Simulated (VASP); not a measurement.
# YHg2 (P1) in VASP: a series of runs

Runs on YHg2. Level: PBEsol. Tasks: single point.

All numbers are computed with VASP 6.6.1; they aren't measurements. Logs are shortened: lines on timing, memory, paths and dates and some standing lists are left out, and cuts for length are marked.

### 1 The structure

The typed cell holds 3 atoms: a = 4.771 Å, b = 4.771 Å, c = 3.536 Å, α = 90.00°, β = 90.00°, γ = 120.00°.

### 2 Single point, PBEsol

INCAR reads:

```
PREC = Accurate ; ENCUT = 520
EDIFF = 1E-6 ; ISMEAR = 1
SIGMA = 0.01 ; LREAL = F
LASPH = T ; NELM = 60
ALGO = Normal ; ISIF = 2
LWAVE = F ; LCHARG = F
GGA = PS ; NBANDS = 24
```

KPOINTS reads:

```
regular mesh
0
Gamma
  5 5 6
```

POSCAR reads:

```
YHg2
1.0
    4.7710000000      0.0000000000      0.0000000000
   -2.3855000000      4.1318100000      0.0000000000
    0.0000000000      0.0000000000      3.5360000000
Y Hg
1 2
Direct
    0.0003400000      0.9960400000      0.0090100000
    0.3336800000      0.6703700000      0.5007100000
    0.6654102468      0.3381004936      0.5036800000
```

Potentials or basis: VASP PAW PBE potentials, release 64 (Y_sv, Hg).

Run with:

```console
cat potpaw_PBE.64/Y_sv/POTCAR potpaw_PBE.64/Hg/POTCAR > POTCAR
mpirun -np 1 vasp_std > vasp.out
```

OUTCAR:

```text
PREC = Accurate
   ENCUT = 520
   EDIFF = 1E-6
   ISMEAR = 1
   LREAL = F
   LASPH = T
   NELM = 60
   ISIF = 2
   GGA = PS

 ion  position               nearest neighbor table
   1  0.000  0.996  0.009-   2 3.23   3 3.23   3 3.25   2 3.26   3 3.26   2 3.26   3 3.28   2 3.28
                             2 3.29   3 3.30   2 3.32   3 3.32
   2  0.334  0.670  0.501-   3 2.74   3 2.76   3 2.76   1 3.23   1 3.26   1 3.26   1 3.28   1 3.29
                             1 3.32
   3  0.665  0.338  0.504-   2 2.74   2 2.76   2 2.76   1 3.23   1 3.25   1 3.26   1 3.28   1 3.30
                             1 3.32

  LATTYP: Found a hexagonal cell.
 ALAT       =     4.7710000000
 C/A-ratio  =     0.7411444142

  Lattice vectors:

 A1 = (   4.7710000000,   0.0000000000,   0.0000000000)
 A2 = (  -2.3855000000,   4.1318100000,   0.0000000000)
 A3 = (   0.0000000000,   0.0000000000,   3.5360000000)

Analysis of symmetry for initial positions (statically):
=====================================================================
 Subroutine PRICEL returns:
 Original cell was already a primitive cell.

 Routine SETGRP: Setting up the symmetry group for a
 hexagonal supercell.

 Subroutine GETGRP returns: Found  1 space group operations
 (whereof  1 operations were pure point group operations)
 out of a pool of 24 trial point group operations.

The static configuration has the point symmetry C_1 .

Analysis of symmetry for dynamics (positions and initial velocities):
=====================================================================
 Subroutine PRICEL returns:
 Original cell was already a primitive cell.

 Routine SETGRP: Setting up the symmetry group for a
 hexagonal supercell.

 Subroutine GETGRP returns: Found  1 space group operations
 (whereof  1 operations were pure point group operations)
 out of a pool of 24 trial point group operations.

The dynamic configuration has the point symmetry C_1 .

 Subroutine INISYM returns: Found  1 space group operations
 (whereof  1 operations are pure point group operations),
 and found     1 'primitive' translations

----------------------------------------------------------------------------------------

                                     Primitive cell

  volume of cell :      69.7047

  direct lattice vectors                    reciprocal lattice vectors
     4.771000000  0.000000000  0.000000000     0.209599665  0.121012341  0.000000000
    -2.385500000  4.131810000  0.000000000     0.000000000  0.242024682  0.000000000
     0.000000000  0.000000000  3.536000000     0.000000000  0.000000000  0.282805430

  length of vectors
     4.771000000  4.771002424  3.536000000     0.242024805  0.242024682  0.282805430

  position of ions in fractional coordinates (direct lattice)
     0.000340000  0.996040000  0.009010000
     0.333680000  0.670370000  0.500710000
     0.665410247  0.338100494  0.503680000

  ion indices of the primitive-cell ions
   primitive index   ion index
                 1           1
                 2           2
                 3           3

----------------------------------------------------------------------------------------

 KPOINTS: regular mesh

Automatic generation of k-mesh.
 Grid dimensions read from file:
 generate k-points for:    5    5    6

 Generating k-lattice:

  Cartesian coordinates                     Fractional coordinates (reciprocal lattice)
     0.041919933  0.024202468  0.000000000     0.200000000  0.000000000  0.000000000
     0.000000000  0.048404936  0.000000000     0.000000000  0.200000000  0.000000000
     0.000000000  0.000000000  0.047134238     0.000000000  0.000000000  0.166666667

  Length of vectors
     0.048404961  0.048404936  0.047134238

  Shift w.r.t. Gamma in fractional coordinates (k-lattice)
     0.000000000  0.000000000  0.000000000

 Subroutine IBZKPT returns following result:
 ===========================================

 Found     76 irreducible k-points:

 Following reciprocal coordinates:
            Coordinates               Weight
  0.000000  0.000000  0.000000      1.000000
  0.200000  0.000000  0.000000      2.000000
  0.000000  0.200000  0.000000      2.000000
 -0.200000  0.200000  0.000000      2.000000
  0.400000  0.000000  0.000000      2.000000
  0.000000  0.400000  0.000000      2.000000
[... 16 lines left out ...]
 -0.400000  0.400000  0.166667      2.000000
 -0.400000 -0.000000  0.166667      2.000000
 [... further k-points ...]
   k-points           NKPTS =     76   k-points in BZ     NKDIM =     76   number of bands    NBANDS=     24
   number of dos      NEDOS =    301   number of ions     NIONS =      3
   total plane-waves  NPLWV =  36288
   dimension x,y,z NGX =    36 NGY =   36 NGZ =   28
   dimension x,y,z NGXF=    72 NGYF=   72 NGZF=   56
   ions per type =               1   2
   NGX,Y,Z   is equivalent  to a cutoff of  12.54, 12.54, 13.16 a.u.
   NGXF,Y,Z  is equivalent  to a cutoff of  25.09, 25.09, 26.33 a.u.
 SYSTEM =  unknown system
   PREC   = accura    normal or accurate (medium, high low for compatibility)
   ISTART =      0    job   : 0-new  1-cont  2-samecut
   ICHARG =      2    charge: 1-file 2-atom 10-const
   ISPIN  =      1    spin polarized calculation?
   LNONCOLLINEAR =      F non collinear calculations
   LSORBIT =      F    spin-orbit coupling
   LASPH  =      T    aspherical Exc in radial PAW
   ENCUT  =  520.0 eV  38.22 Ry    6.18 a.u.   8.87  8.87  6.57*2*pi/ulx,y,z
   NELM   =     60;   NELMIN=  2; NELMDL= -5     # of ELM steps
   EDIFF  = 0.1E-05   stopping-criterion for ELM
   LREAL  =      F    real-space projection
   EDIFFG = 0.1E-04   stopping-criterion for IOM
   NSW    =      0    number of steps for IOM
   IBRION =     -1    ionic relax: 0-MD 1-quasi-New 2-CG
   NFREE  =      0    steps in history (QN), initial steepest desc. (CG)
   ISIF   =      2    stress and relaxation
   ISYM   =      2    0-nonsym 1-usesym 2-fastsym
   POTIM  = 0.5000    time-step for ionic-motion
   TEBEG  =    0.0;   TEEND  =   0.0 temperature during run
   PSTRESS=    0.0 pullay stress
   NELECT =      35.0000    total number of electrons
   NUPDOWN=      -1.0000    fix difference up-down
   EMIN   =  10.00;   EMAX   =-10.00  energy-range for DOS
   EFERMI =   0.00;   METHOD = LEGACY
   ISMEAR =     1;   SIGMA  =   0.01  broadening in eV -4-tet -1-fermi 0-gaus
   EFERMI_NEDOS =   21; number of points for ismear=-14 and -15
   IALGO  =     38    algorithm
   IMIX   =      4    mixing-type and parameters
     AMIX     =   0.40;   BMIX     =  1.00
     AMIX_MAG =   1.60;   BMIX_MAG =  1.00
  volume/ion in A,a.u.               =      23.23       156.80
  Fermi-wavevector in a.u.,A,eV,Ry     =   1.301198  2.458908 23.036258  1.693117
  Thomas-Fermi vector in A             =   2.432348
   LORBIT       =      0    0 simple, 1 ext, 2 COOP (PROOUT), +10 PAW based schemes
   GGA     = PS    functional components
   LHFCALC =     F    Hartree Fock is set to
   AEXX    =    0.0000 exact exchange contribution
   IVDW    =     0    specifies the selected vdW correction
   LEPSILON=     F    determine dielectric tensor
   LRPA    =     F    only Hartree local field effects (RPA)
 non-spin polarized calculation
 Methfessel and Paxton  Order N= 1 SIGMA  =   0.01
  energy-cutoff  :      520.00
  volume of cell :       69.70
 maximum number of plane-waves:      1890
   NGX = 17   NGY = 17   NGZ = 13

 number of electron      35.0000002 magnetization

 Free energy of the ion-electron system (eV)
  ---------------------------------------------------
  ext. energy  EPLUGINS =         0.00000000
  ---------------------------------------------------
  free energy    TOTEN  =        -9.50749972 eV

  energy without entropy =       -9.50751648  energy(sigma->0) =       -9.50750531

 E-fermi :   3.9168     XC(G=0): -11.0929

 val. band max:        3.9118631001   @ k =   0.2000   0.0000   0.3333
 cond. band min:       3.9192441790   @ k =   0.0000   0.0000   0.0000
 fundamental gap:      0.0073810788
 Fermi energy:         3.9167945140

 k-point     1 :       0.0000    0.0000    0.0000
  band No.  band energies     occupation
      1     -39.1887      2.00000
      2     -19.2028      2.00000
      3     -19.2017      2.00000
      4     -19.0093      2.00000
      5      -5.3422      2.00000
      6      -4.1561      2.00000
[... 16 lines left out ...]
     23       8.7321      0.00000
     24       8.7787      0.00000

 k-point     2 :       0.2000    0.0000    0.0000
  band No.  band energies     occupation
      1     -39.1883      2.00000
      2     -19.2137      2.00000
      3     -19.2035      2.00000
      4     -19.0095      2.00000
      5      -4.9846      2.00000
      6      -4.2280      2.00000
[... 16 lines left out ...]
     23       7.5301      0.00000
     24       9.9990      0.00000

 k-point     3 :       0.0000    0.2000    0.0000
  band No.  band energies     occupation
      1     -39.1883      2.00000
      2     -19.2140      2.00000
      3     -19.2032      2.00000
      4     -19.0095      2.00000
      5      -4.9845      2.00000
      6      -4.2294      2.00000
[... 16 lines left out ...]
     23       7.5259      0.00000
     24       9.9979      0.00000

 k-point     4 :      -0.2000    0.2000    0.0000
  band No.  band energies     occupation
      1     -39.1883      2.00000
      2     -19.2130      2.00000
      3     -19.2042      2.00000
      4     -19.0095      2.00000
      5      -4.9827      2.00000
      6      -4.2374      2.00000
[... 16 lines left out ...]
     23       7.5051      0.00000
     24       9.9922      0.00000

 k-point     5 :       0.4000    0.0000    0.0000
  band No.  band energies     occupation
      1     -39.1877      2.00000
      2     -19.2315      2.00000
      3     -19.2059      2.00000
      4     -19.0100      2.00000
      5      -4.6819      2.00000
      6      -4.3973      2.00000
[... 451 lines left out ...]
 k-point    22 :       0.0000    0.4000    0.1667
  band No.  band energies     occupation
      1     -39.1812      2.00000
      2     -19.2190      2.00000
      3     -19.1963      2.00000
      4     -19.0999      2.00000
      5      -4.6671      2.00000
      6      -4.4020      2.00000
[... 16 lines left out ...]
     23       8.1759      0.00000
     24      10.0503      0.00000

 k-point    23 :      -0.4000    0.4000    0.1667
  band No.  band energies     occupation
      1     -39.1812      2.00000
      2     -19.2179      2.00000
      3     -19.1973      2.00000
      4     -19.0999      2.00000
      5      -4.6910      2.00000
      6      -4.4098      2.00000
[... 16 lines left out ...]
     23       8.1716      0.00000
     24      10.0475      0.00000

 k-point    24 :      -0.4000   -0.0000    0.1667
  band No.  band energies     occupation
      1     -39.1812      2.00000
      2     -19.2188      2.00000
      3     -19.1966      2.00000
      4     -19.0999      2.00000
      5      -4.6634      2.00000
      6      -4.3989      2.00000
[... 16 lines left out ...]
     23       8.1782      0.00000
     24      10.0509      0.00000

 [... further k-points ...]
[... 5 lines left out ...]
  --------------------------------------------------------------------------------------
  -------------------------------------------------------------------------------------
  Total        1.0539485      0.9851268     -0.8442850     -0.0759387     -0.0119639      0.0058425
  in kB       24.2252331     22.6433506    -19.4060716     -1.7454681     -0.2749926      0.1342907
  external PRESSURE =       9.1541707 kB  Pullay stress =       0.0000000 kB

 VOLUME and BASIS-vectors are now :
 -----------------------------------------------------------------------------
  energy-cutoff  :      520.00
  volume of cell :       69.70
      direct lattice vectors                 reciprocal lattice vectors
     4.771000000  0.000000000  0.000000000     0.209599665  0.121012341  0.000000000
    -2.385500000  4.131810000  0.000000000     0.000000000  0.242024682  0.000000000
     0.000000000  0.000000000  3.536000000     0.000000000  0.000000000  0.282805430

 POSITION                                       TOTAL-FORCE (eV/Angst)
 -----------------------------------------------------------------------------------
     -2.37443      4.11545      0.03186        -0.073310      0.108056     -0.063867
     -0.00718      2.76984      1.77051        -0.044573     -0.016606      0.032774
      2.36813      1.39697      1.78101         0.117883     -0.091450      0.031093
 -----------------------------------------------------------------------------------
    total drift:                                0.000110     -0.000132     -0.000155

  FREE ENERGIE OF THE ION-ELECTRON SYSTEM (eV)
  ---------------------------------------------------
  free  energy   TOTEN  =        -9.5074997244 eV

  energy  without entropy=       -9.5075164814  energy(sigma->0) =       -9.50750531
```

It took 92 s on 1 thread of AMD EPYC 7R13 (Zen 3), shared host; peak memory 0.24 GiB.

What came out:

```
Free energy            : -9.5075 eV
Pressure               : 0.9 GPa
Largest force          : 0.152 eV/Å
Band gap on the k mesh : none (metal or under the smearing width)
```

Forces on the atoms (eV/Å):
```
Y   -0.073  0.108 -0.064
Hg  -0.045 -0.017  0.033
Hg   0.118 -0.091  0.031
```

Stress tensor (GPa, compression positive):
```
 2.42 -0.17  0.01
-0.17  2.26 -0.03
 0.01 -0.03 -1.94
```

Caveat: the PAW data sets were made with another functional, which shifts forces and pressure a little.

### 3 Single point, PBEsol

INCAR reads:

```
ALGO = Normal
EDIFF = 1E-6
ENCUT = 520
GGA = PS
ISIF = 2
ISMEAR = 1
LASPH = True
LCHARG = False
LREAL = False
LWAVE = False
NBANDS = 24
NELM = 80
PREC = Accurate
SIGMA = 0.01
```

KPOINTS reads:

```
k-points
0
Gamma
  5 5 6
```

Edit POSCAR of step 2 so:

```diff
@@ -10,2 +10,2 @@
     0.3336800000      0.6703700000      0.5007100000
-    0.6654102468      0.3381004936      0.5036800000
+    0.6605697532      0.3284195064      0.5036800000
```

Potentials or basis: VASP PAW PBE potentials, release 64 (Y_sv, Hg).

Run with:

```console
cat potpaw_PBE.64/Y_sv/POTCAR potpaw_PBE.64/Hg/POTCAR > POTCAR
mpirun -np 1 vasp_std > vasp.out
```

Run time: 100 s. Hardware: 1 thread of AMD EPYC 7R13 (Zen 3), shared host; peak memory 0.24 GiB.

It converged, with:

```
Free energy            : -9.5038 eV
Pressure               : 0.9 GPa
Largest force          : 0.327 eV/Å
Band gap on the k mesh : none (metal or under the smearing width)
```

Forces on the atoms (eV/Å):
```
Y   -0.076  0.042 -0.064
Hg  -0.036 -0.323  0.033
Hg   0.113  0.281  0.031
```

Stress tensor (GPa, compression positive):
```
 1.74 -0.16  0.02
-0.16  3.03  0.01
 0.02  0.01 -1.95
```

Levels at points of the mesh, in eV from the Fermi level:
| k point | band 15 | band 16 | band 17 | band 18 | band 19 | band 20 |
| --- | --- | --- | --- | --- | --- | --- |
| (0.00, 0.00, 0.00) | -6.70 | -0.81 | -0.75 | 0.00 | 0.77 | 3.32 |
| (0.00, 0.00, 0.50) | -5.27 | -3.58 | 1.15 | 1.23 | 2.34 | 2.35 |

Caveat: the PAW data sets were made with another functional, which shifts forces and pressure a little. Spin-orbit coupling is left out, which matters for the levels of Hg.

### 4 Single point, PBEsol

This run uses another cell than the first one, of 23.35 Å³/atom, 1.005 times its volume.

INCAR reads:

```
SYSTEM = YHg2
ALGO = Normal
EDIFF = 1E-6
ENCUT = 520
GGA = PS
ISIF = 2
ISMEAR = 1
LASPH = .TRUE.
LCHARG = .TRUE.
LELF = .TRUE.
LREAL = .FALSE.
LVHAR = .TRUE.
LWAVE = .FALSE.
NBANDS = 24
NELM = 80
PREC = Accurate
SIGMA = 0.01
```

KPOINTS reads:

```
k-points
0
G
  5 5 6
  0 0 0
```

POSCAR reads:

```
YHg2
1.0
    4.7789384506      0.0000000000      0.0000000000
   -2.3894692253      4.1386849045      0.0000000000
    0.0000000000      0.0000000000      3.5418835383
Y Hg
1 2
Direct
    0.0003400000      0.9960400000      0.0090100000
    0.3336800000      0.6703700000      0.5007100000
    0.6629900000      0.3332600000      0.5036800000
```

Potentials or basis: VASP PAW PBE potentials, release 64 (Y_sv, Hg).

Run with:

```console
cat potpaw_PBE.64/Y_sv/POTCAR potpaw_PBE.64/Hg/POTCAR > POTCAR
mpirun -np 1 vasp_std > vasp.out
```

OUTCAR:

```text
SYSTEM = YHg2
   EDIFF = 1E-6
   ENCUT = 520
   GGA = PS
   ISIF = 2
   ISMEAR = 1
   LASPH = .TRUE.
   LREAL = .FALSE.
   NELM = 80
   PREC = Accurate

 ion  position               nearest neighbor table
   1  0.000  0.996  0.009-   2 3.24   3 3.25   3 3.25   2 3.26   2 3.27   3 3.27   3 3.28   2 3.29
                             2 3.29   3 3.30   3 3.32   2 3.32
   2  0.334  0.670  0.501-   3 2.74   3 2.76   3 2.78   1 3.24   1 3.26   1 3.27   1 3.29   1 3.29
                             1 3.32
   3  0.663  0.333  0.504-   2 2.74   2 2.76   2 2.78   1 3.25   1 3.25   1 3.27   1 3.28   1 3.30
                             1 3.32

  LATTYP: Found a hexagonal cell.
 ALAT       =     4.7789384506
 C/A-ratio  =     0.7411444142

  Lattice vectors:

 A1 = (   4.7789384506,   0.0000000000,   0.0000000000)
 A2 = (  -2.3894692253,   4.1386849045,   0.0000000000)
 A3 = (   0.0000000000,   0.0000000000,   3.5418835383)

Analysis of symmetry for initial positions (statically):
=====================================================================
 Subroutine PRICEL returns:
 Original cell was already a primitive cell.

 Routine SETGRP: Setting up the symmetry group for a
 hexagonal supercell.
[... 163 lines left out ...]
  ext. energy  EPLUGINS =         0.00000000
  ---------------------------------------------------
  free energy    TOTEN  =        -9.50919618 eV

  energy without entropy =       -9.50920897  energy(sigma->0) =       -9.50920044

 E-fermi :   3.8811     XC(G=0): -11.0679

 val. band max:        3.8770011695   @ k =   0.0000  -0.2000   0.3333
 cond. band min:       3.8829071909   @ k =   0.0000   0.0000   0.0000
 fundamental gap:      0.0059060214
 Fermi energy:         3.8811095265

 k-point     1 :       0.0000    0.0000    0.0000
  band No.  band energies     occupation
      1     -39.2420      2.00000
      2     -19.2544      2.00000
      3     -19.2518      2.00000
      4     -19.0627      2.00000
      5      -5.3476      2.00000
      6      -4.1689      2.00000
[... 637 lines left out ...]
     23       8.1129      0.00000
     24       9.9805      0.00000

 [... further k-points ...]
[... 5 lines left out ...]
  --------------------------------------------------------------------------------------
  -------------------------------------------------------------------------------------
  Total        0.6807136      0.9199170     -0.9738068     -0.0732466     -0.0028806      0.0070509
  in kB       15.5685053     21.0392936    -22.2717993     -1.6752132     -0.0658825      0.1612603
  external PRESSURE =       4.7786665 kB  Pullay stress =       0.0000000 kB

 VOLUME and BASIS-vectors are now :
 -----------------------------------------------------------------------------
  energy-cutoff  :      520.00
  volume of cell :       70.05
      direct lattice vectors                 reciprocal lattice vectors
     4.778938451  0.000000000  0.000000000     0.209251492  0.120811323  0.000000000
    -2.389469225  4.138684904  0.000000000     0.000000000  0.241622647  0.000000000
     0.000000000  0.000000000  3.541883538     0.000000000  0.000000000  0.282335653

 POSITION                                       TOTAL-FORCE (eV/Angst)
 -----------------------------------------------------------------------------------
     -2.37838      4.12230      0.03191        -0.072801      0.072359     -0.062109
     -0.00719      2.77445      1.77346        -0.039816     -0.161694      0.031739
      2.37207      1.37926      1.78398         0.112617      0.089335      0.030370
 -----------------------------------------------------------------------------------
    total drift:                                0.000137     -0.000049     -0.000124

  FREE ENERGIE OF THE ION-ELECTRON SYSTEM (eV)
  ---------------------------------------------------
  free  energy   TOTEN  =        -9.5091961781 eV

  energy  without entropy=       -9.5092089682  energy(sigma->0) =       -9.50920044
```

It took 1.8 min on 1 thread of AMD EPYC 7R13 (Zen 3), shared host; peak memory 0.24 GiB.

Results:

| Property | Result |
| --- | --- |
| Free energy | -9.5092 eV |
| Pressure | 0.5 GPa |
| Largest force | 0.170 eV/Å |
| Band gap on the k mesh | none (metal or under the smearing width) |

Forces on the atoms (eV/Å):
```
Y   -0.073  0.072 -0.062
Hg  -0.040 -0.162  0.032
Hg   0.113  0.089  0.030
```

Caveat: the PAW data sets were made with another functional, which shifts forces and pressure a little. The run has no spin-orbit coupling, so splittings on Hg are missing.
